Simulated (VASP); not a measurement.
## A VASP 6.6.1 single-point calculation on KMgH3

INCAR

```
EDIFF = 1E-7
SIGMA = 0.02
IBRION = -1
LASPH = .TRUE.
NELMIN = 4
PREC = Accurate
ENCUT = 520
LCHARG = .FALSE.
ISIF = 2
NBANDS = 15
NELM = 97
GGA = PE
ISMEAR = -1
LWAVE = .FALSE.
LREAL = .FALSE.
NSW = 0
```

KPOINTS

```
KPOINTS created by Atomic Simulation Environment
0
Gamma
6 6 6
0 0 0
```

POSCAR

```
K  Mg H
 1.0000000000000000
     3.9919940818000001   -0.1147698299000000    0.0000000000000000
    -0.1147698299000000    3.9919940818000001    0.0000000000000000
     0.0000000000000000    0.0000000000000000    3.9919940818000001
 K   Mg  H
   1   1   3
Cartesian
  0.0000000000000000  0.0000000000000000  0.0000000000000000
  1.9386121259500000  1.9386121259500000  1.9959970409000001
 -0.0573849149500000  1.9959970409000001  1.9959970409000001
  1.9959970409000001 -0.0573849149500000  1.9959970409000001
  1.9386121259500000  1.9386121259500000  0.0000000000000000
```

The recommended PBE PAW datasets give the neutral cell 14 valence electrons.

Command

```
mpirun -np 1 vasp_std
```

OSZICAR

```
N       E                     dE             d eps       ncg     rms          rms(c)
DAV:   1     0.542870968923E+02    0.54287E+02   -0.59201E+03  1560   0.821E+02
DAV:   2    -0.120992599338E+02   -0.66386E+02   -0.62486E+02  2008   0.201E+02
DAV:   3    -0.149844202835E+02   -0.28852E+01   -0.28755E+01  2229   0.334E+01
DAV:   4    -0.150910735164E+02   -0.10665E+00   -0.10662E+00  2159   0.535E+00
DAV:   5    -0.150921317188E+02   -0.10582E-02   -0.10582E-02  2203   0.579E-01    0.632E+00
DAV:   6    -0.142384881740E+02    0.85364E+00   -0.41359E-01  2078   0.365E+00    0.400E+00
DAV:   7    -0.139614420200E+02    0.27705E+00   -0.65877E-01  2078   0.407E+00    0.138E+00
DAV:   8    -0.139708920068E+02   -0.94500E-02   -0.46952E-02  1845   0.151E+00    0.218E-01
DAV:   9    -0.139720722038E+02   -0.11802E-02   -0.26695E-03  2152   0.307E-01    0.132E-01
DAV:  10    -0.139720784500E+02   -0.62462E-05   -0.24862E-04  1911   0.826E-02    0.252E-02
DAV:  11    -0.139720793089E+02   -0.85880E-06   -0.22064E-05  2149   0.229E-02    0.577E-03
DAV:  12    -0.139720810127E+02   -0.17039E-05   -0.34811E-06  1917   0.129E-02    0.301E-03
DAV:  13    -0.139720810172E+02   -0.45051E-08   -0.13555E-07  2100   0.212E-03
   1 F= -.13972081E+02 E0= -.13972081E+02  d E =-.225859E-11
```

Standard output (part)

```
POSCAR found type information on POSCAR K MgH
 POSCAR found :  3 types and       5 ions
 LDA part: xc-table for (Slater+PW92), standard interpolation
 POSCAR, INCAR and KPOINTS ok, starting setup
 WAVECAR not read
 entering main loop
```

From OUTCAR

```
k-points           NKPTS =     52   k-points in BZ     NKDIM =     52   number of bands    NBANDS=     15

   NELECT =      14.0000    total number of electrons

   dimension x,y,z NGX =    30 NGY =   30 NGZ =   30
   dimension x,y,z NGXF=    60 NGYF=   60 NGZF=   60

  energy-cutoff  :      520.00
  volume of cell :       63.56
      direct lattice vectors                 reciprocal lattice vectors
     3.991994082 -0.114769830  0.000000000     0.250708600  0.007207872  0.000000000
    -0.114769830  3.991994082  0.000000000     0.007207872  0.250708600  0.000000000
     0.000000000  0.000000000  3.991994082     0.000000000  0.000000000  0.250501373

 k-points in reciprocal lattice and weights: KPOINTS created by Atomic Simulation Env
   0.00000000  0.00000000  0.00000000       0.005
   0.16666667  0.00000000  0.00000000       0.019
   0.33333333 -0.00000000  0.00000000       0.019
   0.50000000  0.00000000  0.00000000       0.009
   0.16666667  0.16666667  0.00000000       0.009
   0.33333333  0.16666667  0.00000000       0.019
   0.50000000  0.16666667  0.00000000       0.019
  -0.33333333  0.16666667  0.00000000       0.019
   ...

 E-fermi :   0.3081

 k-point     1 :       0.0000    0.0000    0.0000
  band No.  band energies     occupation
      1     -29.0479      2.00000
      2     -12.5185      2.00000
      3     -12.5070      2.00000
      4     -12.4914      2.00000
      5      -5.6646      2.00000
      6      -0.6222      2.00000
      7      -0.5884      2.00000
      8       5.7963      0.00000
      9       5.7977      0.00000
     10       5.8285      0.00000
     11       7.9387      0.00000
     12       8.1053      0.00000
     13       8.8695      0.00000
     14       9.1239      0.00000
     15       9.1640      0.00000

 k-point     2 :       0.1667    0.0000    0.0000
  band No.  band energies     occupation
      1     -29.0446      2.00000
      2     -12.5764      2.00000
      3     -12.5015      2.00000
      4     -12.4973      2.00000
      5      -5.3952      2.00000
      6      -1.0241      2.00000
      7      -0.5105      2.00000
      8       5.6749      0.00000
      9       5.6775      0.00000
     10       5.9771      0.00000
     11       7.3623      0.00000
     12       8.3459      0.00000
     13       8.9774      0.00000
     14       9.0819      0.00000
     15       9.1793      0.00000

 k-point     3 :       0.3333   -0.0000    0.0000
  band No.  band energies     occupation
      1     -29.0378      2.00000
      2     -12.7072      2.00000
      3     -12.4905      2.00000
      4     -12.4886      2.00000
      5      -4.6699      2.00000
      6      -2.0590      2.00000
      7      -0.2815      2.00000
      8       5.3799      0.00000
      9       5.4327      0.00000
     10       6.3430      0.00000
     11       6.7435      0.00000
     12       8.8791      0.00000
     13       9.2556      0.00000
     14       9.2964      0.00000
     15       9.3667      0.00000

 ...

  Total        0.3431343      0.3431343      0.3137443      0.9060768      0.0000000      0.0000000
  in kB        8.6489667      8.6489667      7.9081689     22.8383679      0.0000000      0.0000000
  external PRESSURE =       8.4020341 kB  Pullay stress =       0.0000000 kB

 POSITION                                       TOTAL-FORCE (eV/Angst)
 -----------------------------------------------------------------------------------
      0.00000      0.00000      0.00000         0.000000      0.000000      0.000000
      1.93861      1.93861      1.99600        -0.000000     -0.000000      0.000000
     -0.05738      1.99600      1.99600         0.000000      0.000000      0.000000
      1.99600     -0.05738      1.99600         0.000000      0.000000      0.000000
      1.93861      1.93861      0.00000        -0.000000      0.000000      0.000000
 -----------------------------------------------------------------------------------
    total drift:                               -0.000000      0.000000     -0.000000

  FREE ENERGIE OF THE ION-ELECTRON SYSTEM (eV)
  ---------------------------------------------------
  free  energy   TOTEN  =       -13.9720810172 eV

  energy  without entropy=      -13.9720810172  energy(sigma->0) =      -13.97208102
```

It converged. Results: gap between bands v and c on the k mesh 2.49 eV; least direct gap on the k mesh 4.41 eV; pressure 0.8 GPa. Band v is the last that the valence electrons fill when counted band by band, and c is the next.

On sound settings PBE gives a gap of 2.49 eV on its mesh and a pressure of 0.8 GPa for the intended cell.

The run took about 36 s on one core of a shared host (Intel Xeon Platinum 8488C) and held 0.2 GiB at most.
